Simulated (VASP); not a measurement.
# BaTaCuO5 (P4mm) in VASP: equation of state, part 2 of 2

VASP 6.6.1. Earlier steps stand in the parts before.

## 3. Equation of state, PBE, 15.94 Å³/atom (volume scaled by 0.96)

File INCAR:

```
SYSTEM = BaTaCuO5
  PREC = Accurate
  ENCUT = 520
  EDIFF = 1E-7
  ISMEAR = -1
  SIGMA = 0.05
  LREAL = .FALSE.
  LASPH = .TRUE.
  NELM = 80
  ALGO = Normal
  ISIF = 2
  LWAVE = .FALSE.
  LCHARG = .FALSE.
  GGA = PE
  NBANDS = 41
```

File KPOINTS:

```
Automatic mesh
0
G
  7 7 3
  0 0 0
```

File POSCAR:

```
BaTaCuO5
1.0
    3.7539052495      0.0000000000      0.0000000000
    0.0000000000      3.7539052495      0.0000000000
    0.0000000000      0.0000000000      9.0488813163
Ta Ba Cu O
1 1 1 5
Direct
    0.0000000000      0.0000000000      0.7083950000
    0.5000000000      0.5000000000      0.0293030000
    0.0000000000      0.0000000000      0.2753060000
    0.0000000000      0.0000000000      0.9122970000
    0.0000000000      0.5000000000      0.2356750000
    0.5000000000      0.0000000000      0.2356750000
    0.0000000000      0.5000000000      0.6636100000
    0.5000000000      0.0000000000      0.6636100000
```

Potentials or basis: VASP PAW PBE potentials, release 64 (Ta_pv, Ba_sv, Cu, O).

Command:

```sh
$ cat potpaw_PBE.64/Ta_pv/POTCAR potpaw_PBE.64/Ba_sv/POTCAR potpaw_PBE.64/Cu/POTCAR potpaw_PBE.64/O/POTCAR > POTCAR
$ mpirun -np 1 vasp_std > vasp.out
```

OUTCAR:

```text
SYSTEM = BaTaCuO5
   PREC = Accurate
   ENCUT = 520
   EDIFF = 1E-7
   ISMEAR = -1
   LREAL = .FALSE.
   LASPH = .TRUE.
   NELM = 80
   ISIF = 2
   GGA = PE

 Found     20 irreducible k-points:

 Following reciprocal coordinates:
            Coordinates               Weight
  0.000000  0.000000  0.000000      1.000000
  0.142857  0.000000  0.000000      4.000000
  0.285714  0.000000  0.000000      4.000000
  0.428571  0.000000  0.000000      4.000000
  0.142857  0.142857  0.000000      4.000000
  0.285714  0.142857  0.000000      8.000000
   k-points           NKPTS =     20   k-points in BZ     NKDIM =     20   number of bands    NBANDS=     41
   number of dos      NEDOS =    301   number of ions     NIONS =      8
   total plane-waves  NPLWV =  54880
   dimension x,y,z NGX =    28 NGY =   28 NGZ =   70
   dimension x,y,z NGXF=    56 NGYF=   56 NGZF=  140
   ions per type =               1   1   1   5
   NGX,Y,Z   is equivalent  to a cutoff of  12.40, 12.40, 12.86 a.u.
   NGXF,Y,Z  is equivalent  to a cutoff of  24.80, 24.80, 25.72 a.u.
 SYSTEM =  BaTaCuO5
   PREC   = accura    normal or accurate (medium, high low for compatibility)
   ISTART =      0    job   : 0-new  1-cont  2-samecut
   ICHARG =      2    charge: 1-file 2-atom 10-const
   ISPIN  =      1    spin polarized calculation?
   LNONCOLLINEAR =      F non collinear calculations
   LSORBIT =      F    spin-orbit coupling
   LASPH  =      T    aspherical Exc in radial PAW
   ENCUT  =  520.0 eV  38.22 Ry    6.18 a.u.   6.98  6.98 16.82*2*pi/ulx,y,z
   NELM   =     80;   NELMIN=  2; NELMDL= -5     # of ELM steps
   EDIFF  = 0.1E-06   stopping-criterion for ELM
   LREAL  =      F    real-space projection
   EDIFFG = 0.1E-05   stopping-criterion for IOM
   NSW    =      0    number of steps for IOM
   IBRION =     -1    ionic relax: 0-MD 1-quasi-New 2-CG
   NFREE  =      0    steps in history (QN), initial steepest desc. (CG)
   ISIF   =      2    stress and relaxation
   ISYM   =      2    0-nonsym 1-usesym 2-fastsym
   POTIM  = 0.5000    time-step for ionic-motion
   TEBEG  =    0.0;   TEEND  =   0.0 temperature during run
   PSTRESS=    0.0 pullay stress
   NELECT =      62.0000    total number of electrons
   NUPDOWN=      -1.0000    fix difference up-down
   EMIN   =  10.00;   EMAX   =-10.00  energy-range for DOS
   EFERMI =   0.00;   METHOD = LEGACY
   ISMEAR =    -1;   SIGMA  =   0.05  broadening in eV -4-tet -1-fermi 0-gaus
   EFERMI_NEDOS =   21; number of points for ismear=-14 and -15
   IALGO  =     38    algorithm
   IMIX   =      4    mixing-type and parameters
     AMIX     =   0.40;   BMIX     =  1.00
     AMIX_MAG =   1.60;   BMIX_MAG =  1.00
  volume/ion in A,a.u.               =      15.94       107.56
  Fermi-wavevector in a.u.,A,eV,Ry     =   1.287315  2.432673 22.547308  1.657180
  Thomas-Fermi vector in A             =   2.419337
   LORBIT       =      0    0 simple, 1 ext, 2 COOP (PROOUT), +10 PAW based schemes
   GGA     = PE    functional components
   LHFCALC =     F    Hartree Fock is set to
   AEXX    =    0.0000 exact exchange contribution
   IVDW    =     0    specifies the selected vdW correction
   LEPSILON=     F    determine dielectric tensor
   LRPA    =     F    only Hartree local field effects (RPA)
 non-spin polarized calculation
  energy-cutoff  :      520.00
  volume of cell :      127.52
 maximum number of plane-waves:      3450
 NGX is ok and might be reduce to    28
   NGX = 13   NGY = 13   NGZ = 33

 number of electron      61.9999985 magnetization

 Free energy of the ion-electron system (eV)
  ---------------------------------------------------
  ext. energy  EPLUGINS =         0.00000000
  ---------------------------------------------------
  free energy    TOTEN  =       -57.95400693 eV

  energy without entropy =      -57.92393099  energy(sigma->0) =      -57.93896896

 E-fermi :   1.3008     XC(G=0):  -9.5483

 val. band max:        1.2767729760   @ k =   0.4286   0.4286   0.0000
 cond. band min:       1.3489738114   @ k =   0.2857   0.0000   0.0000
 fundamental gap:      0.0722008354
 Fermi energy:         1.3007501305

 k-point     1 :       0.0000    0.0000    0.0000
  band No.  band energies     occupation
      1     -33.2333      2.00000
      2     -32.9742      2.00000
      3     -32.9742      2.00000
      4     -24.4804      2.00000
      5     -16.8028      2.00000
      6     -16.2895      2.00000
[... 33 lines left out ...]
     40       8.6866      0.00000
     41       9.7418      0.00000

 k-point     2 :       0.1429    0.0000    0.0000
  band No.  band energies     occupation
      1     -33.2319      2.00000
      2     -33.0066      2.00000
      3     -32.9729      2.00000
      4     -24.4530      2.00000
      5     -16.6850      2.00000
      6     -16.2103      2.00000
[... 33 lines left out ...]
     40       8.6986      0.00000
     41       9.3347      0.00000

 k-point     3 :       0.2857    0.0000    0.0000
  band No.  band energies     occupation
      1     -33.2285      2.00000
      2     -33.0786      2.00000
      3     -32.9701      2.00000
      4     -24.3901      2.00000
      5     -16.5398      2.00000
      6     -16.0114      2.00000
[... 33 lines left out ...]
     40       8.8742      0.00000
     41       9.0571      0.00000

 k-point     4 :       0.4286    0.0000    0.0000
  band No.  band energies     occupation
      1     -33.2253      2.00000
      2     -33.1356      2.00000
      3     -32.9678      2.00000
      4     -24.3382      2.00000
      5     -16.4932      2.00000
      6     -16.0628      2.00000
[... 33 lines left out ...]
     40       9.0074      0.00000
     41       9.0473      0.00000

 k-point     5 :       0.1429    0.1429    0.0000
  band No.  band energies     occupation
      1     -33.2305      2.00000
      2     -33.0055      2.00000
      3     -33.0052      2.00000
      4     -24.4262      2.00000
      5     -16.5321      2.00000
      6     -16.1335      2.00000
[... 33 lines left out ...]
     40       8.5347      0.00000
     41       9.0573      0.00000

 k-point     6 :       0.2857    0.1429    0.0000
  band No.  band energies     occupation
      1     -33.2271      2.00000
      2     -33.0772      2.00000
      3     -33.0024      2.00000
      4     -24.3649      2.00000
      5     -16.3416      2.00000
      6     -15.9651      2.00000
[... 33 lines left out ...]
     40       8.3104      0.00000
     41       9.0191      0.00000

 [... further k-points ...]

------------------------ aborting loop because EDIFF is reached ----------------------------------------

  FORCE on cell =-STRESS in cart. coord.  units (eV):
  Direction    XX          YY          ZZ          XY          YZ          ZX
  --------------------------------------------------------------------------------------
  -------------------------------------------------------------------------------------
  Total        4.9694150      4.9694150      2.9020591      0.0000000      0.0000000      0.0000000
  in kB       62.4387708     62.4387708     36.4632457      0.0000000      0.0000000      0.0000000
  external PRESSURE =      53.7802624 kB  Pullay stress =       0.0000000 kB

 VOLUME and BASIS-vectors are now :
 -----------------------------------------------------------------------------
  energy-cutoff  :      520.00
  volume of cell :      127.52
      direct lattice vectors                 reciprocal lattice vectors
     3.753905249  0.000000000  0.000000000     0.266389249  0.000000000  0.000000000
     0.000000000  3.753905249  0.000000000     0.000000000  0.266389249  0.000000000
     0.000000000  0.000000000  9.048881316     0.000000000  0.000000000  0.110510898

 POSITION                                       TOTAL-FORCE (eV/Angst)
 -----------------------------------------------------------------------------------
      0.00000      0.00000      6.41018        -0.000000      0.000000     -0.140136
      1.87695      1.87695      0.26516        -0.000000      0.000000     -0.201103
      0.00000      0.00000      2.49121         0.000000     -0.000000      0.183886
      0.00000      0.00000      8.25527        -0.000000     -0.000000      0.733908
      0.00000      1.87695      2.13260        -0.000000      0.000000      0.031352
      1.87695      0.00000      2.13260        -0.000000     -0.000000      0.031352
      0.00000      1.87695      6.00493         0.000000     -0.000000     -0.319629
      1.87695      0.00000      6.00493        -0.000000     -0.000000     -0.319629
 -----------------------------------------------------------------------------------
    total drift:                               -0.000000     -0.000000      0.000093

  FREE ENERGIE OF THE ION-ELECTRON SYSTEM (eV)
  ---------------------------------------------------
  free  energy   TOTEN  =       -57.9540069280 eV

  energy  without entropy=      -57.9239309903  energy(sigma->0) =      -57.93896896
```

It took 2.7 min on 1 thread of Intel Xeon Platinum 8488C (Sapphire Rapids), shared host; peak memory 0.29 GiB.

What came out:

```yaml
Free_energy: -57.9540 eV
Pressure: 5.4 GPa
Largest_force: 0.734 eV/Å
Band_gap_on_the_k_mesh: none (metal or under the smearing width)
```

Caveat: the run has no spin polarisation; semilocal functionals often make such compounds metallic where correlation or magnetic order opens a gap, which also shifts bond lengths.

## 4. Equation of state, PBE, 16.27 Å³/atom (volume scaled by 0.98)

File INCAR:

```
SYSTEM = BaTaCuO5
ALGO     = Normal         ! electronic algorithm
EDIFF    = 1E-7           ! SCF threshold, eV
ENCUT    = 520            ! plane-wave cutoff, eV
GGA      = PE             ! functional
ISIF     = 2              ! what is computed and relaxed
ISMEAR   = -1             ! smearing method
LASPH    = .True.         ! aspherical terms in the spheres
LCHARG   = .False.        ! write CHGCAR
LREAL    = .False.        ! projectors in reciprocal space
LWAVE    = .False.        ! write WAVECAR
NBANDS   = 41             ! bands
NELM     = 80             ! most SCF steps
PREC     = Accurate       ! precision mode
SIGMA    = 0.05           ! smearing width, eV
```

File KPOINTS:

```
k-points
0
Gamma
  7 7 3
  0 0 0
```

POSCAR, as its differences from that of step 3:

```diff
@@ -2,5 +2,5 @@
 1.0
-    3.7539052495      0.0000000000      0.0000000000
-    0.0000000000      3.7539052495      0.0000000000
-    0.0000000000      0.0000000000      9.0488813163
+    3.7797950694      0.0000000000      0.0000000000
+    0.0000000000      3.7797950694      0.0000000000
+    0.0000000000      0.0000000000      9.1112893665
 Ta Ba Cu O
```

Command:

```sh
$ cat potpaw_PBE.64/Ta_pv/POTCAR potpaw_PBE.64/Ba_sv/POTCAR potpaw_PBE.64/Cu/POTCAR potpaw_PBE.64/O/POTCAR > POTCAR
$ mpirun -np 1 vasp_std > vasp.out
```

It took 2.8 min on 1 thread of Intel Xeon Platinum 8488C (Sapphire Rapids), shared host; peak memory 0.29 GiB.

The run converged. Its results:

```
Free energy            : -58.0208 eV
Pressure               : 2.4 GPa
Largest force          : 0.290 eV/Å
Band gap on the k mesh : none (metal or under the smearing width)
```

Caveat: the run has no spin polarisation; semilocal functionals often make such compounds metallic where correlation or magnetic order opens a gap, which also shifts bond lengths.

## 5. Equation of state, PBE, 16.94 Å³/atom (volume scaled by 1.02)

File INCAR:

```
ALGO     = Normal         # electronic algorithm
EDIFF    = 1E-7           # SCF threshold, eV
ENCUT    = 520            # plane-wave cutoff, eV
GGA      = PE             # functional
ISIF     = 2              # what is computed and relaxed
ISMEAR   = -1             # smearing method
LASPH    = True           # aspherical terms in the spheres
LCHARG   = False          # write CHGCAR
LREAL    = False          # projectors in reciprocal space
LWAVE    = False          # write WAVECAR
NBANDS   = 41             # bands
NELM     = 80             # most SCF steps
PREC     = Accurate       # precision mode
SIGMA    = 0.05           # smearing width, eV
```

File KPOINTS:

```
k-points
0
Gamma
  7 7 3
```

POSCAR, as its differences from that of step 4:

```diff
@@ -2,5 +2,5 @@
 1.0
-    3.7797950694      0.0000000000      0.0000000000
-    0.0000000000      3.7797950694      0.0000000000
-    0.0000000000      0.0000000000      9.1112893665
+    3.8305366285      0.0000000000      0.0000000000
+    0.0000000000      3.8305366285      0.0000000000
+    0.0000000000      0.0000000000      9.2336031479
 Ta Ba Cu O
```

Command:

```sh
$ cat potpaw_PBE.64/Ta_pv/POTCAR potpaw_PBE.64/Ba_sv/POTCAR potpaw_PBE.64/Cu/POTCAR potpaw_PBE.64/O/POTCAR > POTCAR
$ mpirun -np 1 vasp_std > vasp.out
```

Run time: 2.1 min. Hardware: 1 thread of Intel Xeon Platinum 8488C (Sapphire Rapids), shared host; peak memory 0.28 GiB.

The run converged. Its results:

```
Free energy            : -58.0191 eV
Pressure               : -2.6 GPa
Largest force          : 0.504 eV/Å
Band gap on the k mesh : none (metal or under the smearing width)
```

Caveat: the run has no spin polarisation; semilocal functionals often make such compounds metallic where correlation or magnetic order opens a gap, which also shifts bond lengths.

## 6. Equation of state, PBE, 17.27 Å³/atom (volume scaled by 1.04)

File INCAR:

```
SYSTEM = BaTaCuO5
  ALGO = Normal
  EDIFF = 1E-7
  ENCUT = 520
  GGA = PE
  ISIF = 2
  ISMEAR = -1
  LASPH = .TRUE.
  LCHARG = .FALSE.
  LREAL = .FALSE.
  LWAVE = .FALSE.
  NBANDS = 41
  NELM = 60
  PREC = Accurate
  SIGMA = 0.05
```

File KPOINTS:

```
k-points
0
G
  7 7 3
  0 0 0
```

POSCAR, as its differences from that of step 5:

```diff
@@ -2,5 +2,5 @@
 1.0
-    3.8305366285      0.0000000000      0.0000000000
-    0.0000000000      3.8305366285      0.0000000000
-    0.0000000000      0.0000000000      9.2336031479
+    3.8554109399      0.0000000000      0.0000000000
+    0.0000000000      3.8554109399      0.0000000000
+    0.0000000000      0.0000000000      9.2935632900
 Ta Ba Cu O
```

Potentials or basis: VASP PAW PBE potentials, release 64 (Ta_pv, Ba_sv, Cu, O).

Command:

```sh
$ cat potpaw_PBE.64/Ta_pv/POTCAR potpaw_PBE.64/Ba_sv/POTCAR potpaw_PBE.64/Cu/POTCAR potpaw_PBE.64/O/POTCAR > POTCAR
$ mpirun -np 1 vasp_std > vasp.out
```

Wall time 2.9 min (1 thread of Intel Xeon Platinum 8488C (Sapphire Rapids), shared host); peak memory 0.31 GiB.

The run converged. Its results:

```
Free energy            : -57.9596 eV
Pressure               : -4.8 GPa
Largest force          : 0.860 eV/Å
Band gap on the k mesh : none (metal or under the smearing width)
```

Caveat: the run has no spin polarisation; semilocal functionals often make such compounds metallic where correlation or magnetic order opens a gap, which also shifts bond lengths.

## 7. Equation of state, PBE, 17.60 Å³/atom (volume scaled by 1.06)

File INCAR:

```
SYSTEM = BaTaCuO5
PREC     = Accurate       ! precision mode
ENCUT    = 520            ! plane-wave cutoff, eV
EDIFF    = 1E-7           ! SCF threshold, eV
ISMEAR   = -1             ! smearing method
SIGMA    = 0.05           ! smearing width, eV
LREAL    = .False.        ! projectors in reciprocal space
LASPH    = .True.         ! aspherical terms in the spheres
NELM     = 100            ! most SCF steps
ALGO     = Normal         ! electronic algorithm
ISIF     = 2              ! what is computed and relaxed
LWAVE    = .False.        ! write WAVECAR
LCHARG   = .False.        ! write CHGCAR
GGA      = PE             ! functional
NBANDS   = 41             ! bands
```

File KPOINTS:

```
Automatic mesh
0
Gamma
  7 7 3
  0 0 0
```

POSCAR, as its differences from that of step 6:

```diff
@@ -2,5 +2,5 @@
 1.0
-    3.8554109399      0.0000000000      0.0000000000
-    0.0000000000      3.8554109399      0.0000000000
-    0.0000000000      0.0000000000      9.2935632900
+    3.8799683596      0.0000000000      0.0000000000
+    0.0000000000      3.8799683596      0.0000000000
+    0.0000000000      0.0000000000      9.3527595566
 Ta Ba Cu O
```

Command:

```sh
$ cat potpaw_PBE.64/Ta_pv/POTCAR potpaw_PBE.64/Ba_sv/POTCAR potpaw_PBE.64/Cu/POTCAR potpaw_PBE.64/O/POTCAR > POTCAR
$ mpirun -np 1 vasp_std > vasp.out
```

Run time: 2.6 min. Hardware: 1 thread of Intel Xeon Platinum 8488C (Sapphire Rapids), shared host; peak memory 0.31 GiB.

The run converged. Its results:

```yaml
Free_energy: -57.8665 eV
Pressure: -6.7 GPa
Largest_force: 1.189 eV/Å
Band_gap_on_the_k_mesh: none (metal or under the smearing width)
```

Caveat: the run has no spin polarisation; semilocal functionals often make such compounds metallic where correlation or magnetic order opens a gap, which also shifts bond lengths; forces of over 1 eV/Å show positions far from the minimum, so gaps and moduli don't describe the material at rest.

## 8. Equation of state, PBE

Potentials or basis: VASP PAW PBE potentials, release 64 (Ta_pv, Ba_sv, Cu, O).

This step only gathers the single runs of the series.

Results:

```
Equilibrium volume                        : 16.59 Å³/atom
Bulk modulus at fixed shape and positions : 127 GPa
Pressure derivative of the bulk modulus   : 4.4
```

Energy against volume, from the lowest point:
```csv
volume (Å³/atom),energy (meV/atom)
15.607,25.72
15.939,10.87
16.271,2.51
16.604,0.00
16.936,2.73
17.268,10.16
17.600,21.80
```

Caveat: the cell was scaled at fixed shape and fractional positions, which overstates the stiffness of a crystal with free parameters, most of all of layers and chains; the run has no spin polarisation. The run has no spin-orbit coupling, so splittings on Ba, Ta are missing.
